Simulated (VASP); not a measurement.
Computed with PBE GGA with D3 dispersion (Becke-Johnson damping), VASP's PBE PAW potentials (set 64) (plane waves; VASP 6.6.1). For the first row: Numerical set-up: 520 eV cut-off, 12×12×12 Γ-centred mesh, first-order Methfessel-Paxton smearing of 0.10 eV, potentials Ca_sv.

```csv
system,energy (eV/atom)
Ca (fcc),-2.1618
Ca atom,-0.0308
```

The atom is in a large box without symmetry, in its closed-shell singlet ground state; no zero-point energy is added.

The cohesive energy is the energy of the free atom less that of the crystal per atom: -0.0308 − (-2.1618) = 2.131 eV/atom. Measured: 1.860 eV/atom at 0 K (as given by Subrata Jana et al., The Journal of Chemical Physics (2018), arXiv:1807.00350; finite-temperature (and zero-point) corrections as in the cited sets).

The compound is Ca in the fcc structure.
